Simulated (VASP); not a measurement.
# SnAu3 (P6_3/mmc) in VASP: notebook

SnAu3 is run at these levels: PBEsol; tasks: single point, relaxation of shape and atoms at fixed volume.

Program: VASP 6.6.1. These are calculated values, not measurements. Logs are shortened: lines on timing, memory, paths and dates and some standing lists are left out, and cuts for length are marked.

## Step 1: The cell of the first run

The structure is hexagonal, space group P6_3/mmc (No. 194). The conventional cell has a = 5.856 Å, b = 5.856 Å, c = 4.989 Å, α = 90.00°, β = 90.00°, γ = 120.00°. Within 3.9 Å of Sn (site symmetry -6m2) lie 12 Au at 2.93 to 3.02 Å. Au (site symmetry mm2) has 8 Au at 2.90 to 3.00 Å and 4 Sn at 2.93 to 3.02 Å within 3.8 Å.

## Step 2: Single point, PBEsol

The input, INCAR:

```
ALGO = Fast ; EDIFF = 1E-7
ENCUT = 520 ; GGA = PS
ISIF = 2 ; ISMEAR = 0
LASPH = T ; LCHARG = F
LREAL = F ; LWAVE = F
NBANDS = 57 ; NELM = 100
PREC = Accurate ; SIGMA = 0.1
```

The input, KPOINTS:

```
k-points
0
Gamma
  6 6 8
```

The input, POSCAR:

```
SnAu3
1.0
    5.8557869505      0.0000000000      0.0000000000
   -2.9278934753      5.0712602583      0.0000000000
    0.0000000000      0.0000000000      4.9892728069
Sn Au
2 6
Direct
    0.3333333333      0.6666666667      0.7500000000
    0.6666666667      0.3333333333      0.2500000000
    0.1650864033      0.3301728066      0.2500000000
    0.6698271934      0.8349135967      0.2500000000
    0.1650864033      0.8349135967      0.2500000000
    0.8349135967      0.6698271934      0.7500000000
    0.3301728066      0.1650864033      0.7500000000
    0.8349135967      0.1650864033      0.7500000000
```

Potentials or basis: VASP PAW PBE potentials, release 64 (Sn_d, Au).

Run with:

```sh
> cat potpaw_PBE.64/Sn_d/POTCAR potpaw_PBE.64/Au/POTCAR > POTCAR
> mpirun -np 1 vasp_std > vasp.out
```

OUTCAR:

```text
EDIFF = 1E-7
   ENCUT = 520
   GGA = PS
   ISIF = 2
   ISMEAR = 0
   LASPH = T
   LREAL = F
   NELM = 100
   PREC = Accurate

 ion  position               nearest neighbor table
   1  0.333  0.667  0.750-   6 2.93   7 2.93   8 2.93   8 2.93   6 2.93   7 2.93   5 3.02   5 3.02
                             4 3.02   4 3.02   3 3.02   3 3.02
   2  0.667  0.333  0.250-   3 2.93   4 2.93   5 2.93   5 2.93   3 2.93   4 2.93   8 3.02   8 3.02
                             7 3.02   7 3.02   6 3.02   6 3.02
   3  0.165  0.330  0.250-   4 2.90   5 2.90   2 2.93   2 2.93   4 2.96   5 2.96   8 3.00   8 3.00
                             7 3.00   7 3.00   1 3.02   1 3.02
   4  0.670  0.835  0.250-   3 2.90   5 2.90   2 2.93   2 2.93   3 2.96   5 2.96   8 3.00   8 3.00
                             6 3.00   6 3.00   1 3.02   1 3.02
   5  0.165  0.835  0.250-   4 2.90   3 2.90   2 2.93   2 2.93   4 2.96   3 2.96   6 3.00   6 3.00
                             7 3.00   7 3.00   1 3.02   1 3.02
   6  0.835  0.670  0.750-   7 2.90   8 2.90   1 2.93   1 2.93   7 2.96   8 2.96   5 3.00   5 3.00
                             4 3.00   4 3.00   2 3.02   2 3.02
   7  0.330  0.165  0.750-   6 2.90   8 2.90   1 2.93   1 2.93   6 2.96   8 2.96   5 3.00   5 3.00
                             3 3.00   3 3.00   2 3.02   2 3.02
   8  0.835  0.165  0.750-   7 2.90   6 2.90   1 2.93   1 2.93   7 2.96   6 2.96   3 3.00   3 3.00
                             4 3.00   4 3.00   2 3.02   2 3.02

  LATTYP: Found a hexagonal cell.
 ALAT       =     5.8557869505
 C/A-ratio  =     0.8520243050

  Lattice vectors:

 A1 = (   5.8557869505,   0.0000000000,   0.0000000000)
 A2 = (  -2.9278934753,   5.0712602583,   0.0000000000)
 A3 = (   0.0000000000,   0.0000000000,   4.9892728069)

Analysis of symmetry for initial positions (statically):
=====================================================================
 Subroutine PRICEL returns:
 Original cell was already a primitive cell.

 Routine SETGRP: Setting up the symmetry group for a
 hexagonal supercell.

 Subroutine GETGRP returns: Found 24 space group operations
 (whereof 12 operations were pure point group operations)
 out of a pool of 24 trial point group operations.

The static configuration has the point symmetry D_3d.
 The point group associated with its full space group is D_6h.

Analysis of symmetry for dynamics (positions and initial velocities):
=====================================================================
 Subroutine PRICEL returns:
 Original cell was already a primitive cell.

 Routine SETGRP: Setting up the symmetry group for a
 hexagonal supercell.

 Subroutine GETGRP returns: Found 24 space group operations
 (whereof 12 operations were pure point group operations)
 out of a pool of 24 trial point group operations.

The dynamic configuration has the point symmetry D_3d.
 The point group associated with its full space group is D_6h.

 Subroutine INISYM returns: Found 24 space group operations
 (whereof 12 operations are pure point group operations),
 and found     1 'primitive' translations

----------------------------------------------------------------------------------------

                                     Primitive cell

  volume of cell :     148.1625

  direct lattice vectors                    reciprocal lattice vectors
     5.855786950  0.000000000  0.000000000     0.170771240  0.098594822  0.000000000
    -2.927893475  5.071260258  0.000000000     0.000000000  0.197189643  0.000000000
     0.000000000  0.000000000  4.989272807     0.000000000  0.000000000  0.200430010

  length of vectors
     5.855786950  5.855786951  4.989272807     0.197189643  0.197189643  0.200430010

  position of ions in fractional coordinates (direct lattice)
     0.333333333  0.666666667  0.750000000
     0.666666667  0.333333333  0.250000000
     0.165086403  0.330172807  0.250000000
     0.669827193  0.834913597  0.250000000
     0.165086403  0.834913597  0.250000000
     0.834913597  0.669827193  0.750000000
     0.330172807  0.165086403  0.750000000
     0.834913597  0.165086403  0.750000000

  ion indices of the primitive-cell ions
   primitive index   ion index
                 1           1
                 2           2
                 3           3
                 4           4
                 5           5
                 6           6
                 7           7
                 8           8

----------------------------------------------------------------------------------------

 KPOINTS: k-points

Automatic generation of k-mesh.
 Grid dimensions read from file:
 generate k-points for:    6    6    8

 Generating k-lattice:

  Cartesian coordinates                     Fractional coordinates (reciprocal lattice)
     0.028461873  0.016432470  0.000000000     0.166666667  0.000000000  0.000000000
     0.000000000  0.032864941  0.000000000     0.000000000  0.166666667  0.000000000
     0.000000000  0.000000000  0.025053751     0.000000000  0.000000000  0.125000000

  Length of vectors
     0.032864941  0.032864941  0.025053751

  Shift w.r.t. Gamma in fractional coordinates (k-lattice)
     0.000000000  0.000000000  0.000000000

 Subroutine IBZKPT returns following result:
 ===========================================

 Found     35 irreducible k-points:

 Following reciprocal coordinates:
            Coordinates               Weight
  0.000000  0.000000  0.000000      1.000000
  0.166667 -0.000000  0.000000      6.000000
  0.333333 -0.000000  0.000000      6.000000
  0.500000 -0.000000  0.000000      3.000000
  0.166667  0.166667  0.000000      6.000000
  0.333333  0.166667  0.000000     12.000000
[... 16 lines left out ...]
  0.166667 -0.000000  0.375000     12.000000
  0.333333 -0.000000  0.375000     12.000000
 [... further k-points ...]
   k-points           NKPTS =     35   k-points in BZ     NKDIM =     35   number of bands    NBANDS=     57
   number of dos      NEDOS =    301   number of ions     NIONS =      8
   total plane-waves  NPLWV =  92160
   dimension x,y,z NGX =    48 NGY =   48 NGZ =   40
   dimension x,y,z NGXF=    96 NGYF=   96 NGZF=   80
   ions per type =               2   6
   NGX,Y,Z   is equivalent  to a cutoff of  13.63, 13.63, 13.33 a.u.
   NGXF,Y,Z  is equivalent  to a cutoff of  27.25, 27.25, 26.66 a.u.
 SYSTEM =  unknown system
   PREC   = accura    normal or accurate (medium, high low for compatibility)
   ISTART =      0    job   : 0-new  1-cont  2-samecut
   ICHARG =      2    charge: 1-file 2-atom 10-const
   ISPIN  =      1    spin polarized calculation?
   LNONCOLLINEAR =      F non collinear calculations
   LSORBIT =      F    spin-orbit coupling
   LASPH  =      T    aspherical Exc in radial PAW
   ENCUT  =  520.0 eV  38.22 Ry    6.18 a.u.  10.89 10.89  9.28*2*pi/ulx,y,z
   NELM   =    100;   NELMIN=  2; NELMDL= -5     # of ELM steps
   EDIFF  = 0.1E-06   stopping-criterion for ELM
   LREAL  =      F    real-space projection
   EDIFFG = 0.1E-05   stopping-criterion for IOM
   NSW    =      0    number of steps for IOM
   IBRION =     -1    ionic relax: 0-MD 1-quasi-New 2-CG
   NFREE  =      0    steps in history (QN), initial steepest desc. (CG)
   ISIF   =      2    stress and relaxation
   ISYM   =      2    0-nonsym 1-usesym 2-fastsym
   POTIM  = 0.5000    time-step for ionic-motion
   TEBEG  =    0.0;   TEEND  =   0.0 temperature during run
   PSTRESS=    0.0 pullay stress
   NELECT =      94.0000    total number of electrons
   NUPDOWN=      -1.0000    fix difference up-down
   EMIN   =  10.00;   EMAX   =-10.00  energy-range for DOS
   EFERMI =   0.00;   METHOD = LEGACY
   ISMEAR =     0;   SIGMA  =   0.10  broadening in eV -4-tet -1-fermi 0-gaus
   EFERMI_NEDOS =   21; number of points for ismear=-14 and -15
   IALGO  =     68    algorithm
   IMIX   =      4    mixing-type and parameters
     AMIX     =   0.40;   BMIX     =  1.00
     AMIX_MAG =   1.60;   BMIX_MAG =  1.00
  volume/ion in A,a.u.               =      18.52       124.98
  Fermi-wavevector in a.u.,A,eV,Ry     =   1.406710  2.658297 26.923666  1.978834
  Thomas-Fermi vector in A             =   2.529043
   LORBIT       =      0    0 simple, 1 ext, 2 COOP (PROOUT), +10 PAW based schemes
   GGA     = PS    functional components
   LHFCALC =     F    Hartree Fock is set to
   AEXX    =    0.0000 exact exchange contribution
   IVDW    =     0    specifies the selected vdW correction
   LEPSILON=     F    determine dielectric tensor
   LRPA    =     F    only Hartree local field effects (RPA)
 non-spin polarized calculation
 RMM-DIIS sequential band-by-band and
 Gauss-broadening in eV      SIGMA  =   0.10
  energy-cutoff  :      520.00
  volume of cell :      148.16
 maximum number of plane-waves:      4026
 NGX is ok and might be reduce to    48
   NGX = 21   NGY = 21   NGZ = 19

 number of electron      93.9999999 magnetization

 Free energy of the ion-electron system (eV)
  ---------------------------------------------------
  ext. energy  EPLUGINS =         0.00000000
  ---------------------------------------------------
  free energy    TOTEN  =       -32.51997893 eV

  energy without entropy =      -32.51023840  energy(sigma->0) =      -32.51510867

 E-fermi :   9.6087     XC(G=0): -12.4094

 val. band max:        9.5691093183   @ k =   0.3333   0.1667   0.1250
 cond. band min:       9.6130377625   @ k =   0.1667  -0.0000   0.0000
 fundamental gap:      0.0439284443
 Fermi energy:         9.6086910790

 k-point     1 :       0.0000    0.0000    0.0000
  band No.  band energies     occupation
      1     -11.9089      2.00000
      2     -11.8979      2.00000
      3     -11.8881      2.00000
      4     -11.8881      2.00000
      5     -11.8732      2.00000
      6     -11.8732      2.00000
[... 49 lines left out ...]
     56      14.6771      0.00000
     57      14.8338      0.00000

 k-point     2 :       0.1667   -0.0000    0.0000
  band No.  band energies     occupation
      1     -11.9073      2.00000
      2     -11.8976      2.00000
      3     -11.8882      2.00000
      4     -11.8867      2.00000
      5     -11.8726      2.00000
      6     -11.8719      2.00000
[... 1314 lines left out ...]
      1     -11.8997      2.00000
      2     -11.8971      2.00000
      3     -11.8862      2.00000
      4     -11.8831      2.00000
      5     -11.8790      2.00000
      6     -11.8786      2.00000
[... 49 lines left out ...]
     56      16.2651      0.00000
     57      16.4060      0.00000

 [... further k-points ...]

------------------------ aborting loop because EDIFF is reached ----------------------------------------

  FORCE on cell =-STRESS in cart. coord.  units (eV):
  Direction    XX          YY          ZZ          XY          YZ          ZX
  --------------------------------------------------------------------------------------
  -------------------------------------------------------------------------------------
  Total       -0.1832916     -0.1832916     -0.1324271      0.0000000      0.0000000     -0.0000000
  in kB       -1.9820505     -1.9820505     -1.4320194      0.0000000      0.0000000     -0.0000000
  external PRESSURE =      -1.7987068 kB  Pullay stress =       0.0000000 kB

 VOLUME and BASIS-vectors are now :
 -----------------------------------------------------------------------------
  energy-cutoff  :      520.00
  volume of cell :      148.16
      direct lattice vectors                 reciprocal lattice vectors
     5.855786950  0.000000000  0.000000000     0.170771240  0.098594822  0.000000000
    -2.927893475  5.071260258  0.000000000     0.000000000  0.197189643  0.000000000
     0.000000000  0.000000000  4.989272807     0.000000000  0.000000000  0.200430010

 POSITION                                       TOTAL-FORCE (eV/Angst)
 -----------------------------------------------------------------------------------
     -0.00000      3.38084      3.74195         0.000000      0.000000     -0.000000
      2.92789      1.69042      1.24732         0.000000      0.000000     -0.000000
     -0.00000      1.67439      1.24732         0.000000     -0.005312      0.000000
      1.47783      4.23406      1.24732         0.004600      0.002656     -0.000000
     -1.47783      4.23406      1.24732        -0.004600      0.002656      0.000000
      2.92789      3.39687      3.74195        -0.000000      0.005312     -0.000000
      1.45007      0.83720      3.74195        -0.004600     -0.002656      0.000000
      4.40572      0.83720      3.74195         0.004600     -0.002656     -0.000000
 -----------------------------------------------------------------------------------
    total drift:                               -0.000000      0.000000      0.000000

  FREE ENERGIE OF THE ION-ELECTRON SYSTEM (eV)
  ---------------------------------------------------
  free  energy   TOTEN  =       -32.5199789296 eV

  energy  without entropy=      -32.5102384039  energy(sigma->0) =      -32.51510867
```

Wall time 18 min (1 thread of Intel Xeon 8259CL, shared host); peak memory 0.43 GiB.

What came out:

```
Free energy            : -32.5200 eV
Pressure               : -0.2 GPa
Largest force          : 0.005 eV/Å
Band gap on the k mesh : zero (bands 47 and 48 overlap by 2.90 eV)
```

Forces on the atoms (eV/Å):
```
Sn   0.000  0.000  0.000
Sn   0.000  0.000  0.000
Au   0.000 -0.005  0.000
Au   0.005  0.003  0.000
Au  -0.005  0.003  0.000
Au   0.000  0.005  0.000
Au  -0.005 -0.003  0.000
Au   0.005 -0.003  0.000
```

Levels at points of the mesh, in eV from the Fermi level:
```csv
k point,band 45,band 46,band 47,band 48,band 49,band 50
"(0.00, 0.00, 0.00)",-1.24,-1.24,-0.32,-0.32,-0.21,2.64
"(0.50, 0.00, 0.00)",-0.61,-0.47,0.49,0.80,1.72,2.20
"(0.00, 0.00, 0.50)",-1.68,-1.68,-1.54,-1.54,0.56,0.56
"(0.50, 0.00, 0.50)",-1.65,-1.65,-0.69,-0.69,3.36,3.36
```

Caveat: the PAW data sets were made with another functional, which shifts forces and pressure a little; spin-orbit coupling is left out, which moves the levels of the heavy elements.

[end of part 1 of 2]

The gap in the log of VASP goes by the Fermi energy; the results here count the filled bands.